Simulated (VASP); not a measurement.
## Ag3Au2: work function with PBE

The system is Ag3Au2, a slab with vacuum.

```
Ag Au
1.0
     2.91518    0.00000    0.00000
    -1.45759    2.52462    0.00000
     0.00000    0.00000   24.46128
Ag Au
3 2
Direct
  0.66667 0.33333 0.30661
  0.33333 0.66667 0.50000
  0.00000 0.00000 0.69339
  0.00000 0.00000 0.40330
  0.66667 0.33333 0.59670
```

The cell isn't the ideal one: the (0 0 1) slab of AgAu, cut from the database cell, not relaxed.

* Program: VASP 6.6.1
* Task: work function
* Functional: PBE
* Potentials or basis: VASP PAW PBE potentials, release 64 (Ag, Au)
* Cutoff: 520 eV
* k mesh: 10 × 10 × 1
* Occupations: gaussian, width 0.05 eV
* Spin: no spin polarisation
* Dipole correction: yes
* Further INCAR settings: ALGO = Normal; EDIFF = 1e-06

```
Largest force                   : 0.229 eV/Å
Band gap on the k mesh          : none (metal or under the smearing width)
Work function of the upper face : 4.74 eV
Work function of the lower face : 4.74 eV
```

Forces in eV/Å, atoms in the order of the input:
```
Ag   0.000  0.000 -0.229
Ag   0.000  0.000  0.000
Ag   0.000  0.000  0.229
Au   0.000  0.000  0.144
Au   0.000  0.000 -0.144
```

Levels at points of the mesh, in eV from the Fermi level:
| k point | band 25 | band 26 | band 27 | band 28 | band 29 | band 30 | band 31 | band 32 |
| --- | --- | --- | --- | --- | --- | --- | --- | --- |
| (0.00, 0.00, 0.00) | -2.75 | -2.60 | -2.60 | -2.34 | -2.34 | -0.62 | 0.30 | 4.15 |
| (0.50, 0.00, 0.00) | -1.76 | -0.04 | 0.63 | 1.34 | 1.52 | 1.59 | 3.61 | 4.50 |

It took 98 s on 1 thread of Intel(R) Xeon(R) Platinum 8559C (Emerald Rapids), on a shared host, peak memory 0.33 GiB.

The run has no spin-orbit coupling, so splittings on Au are missing.
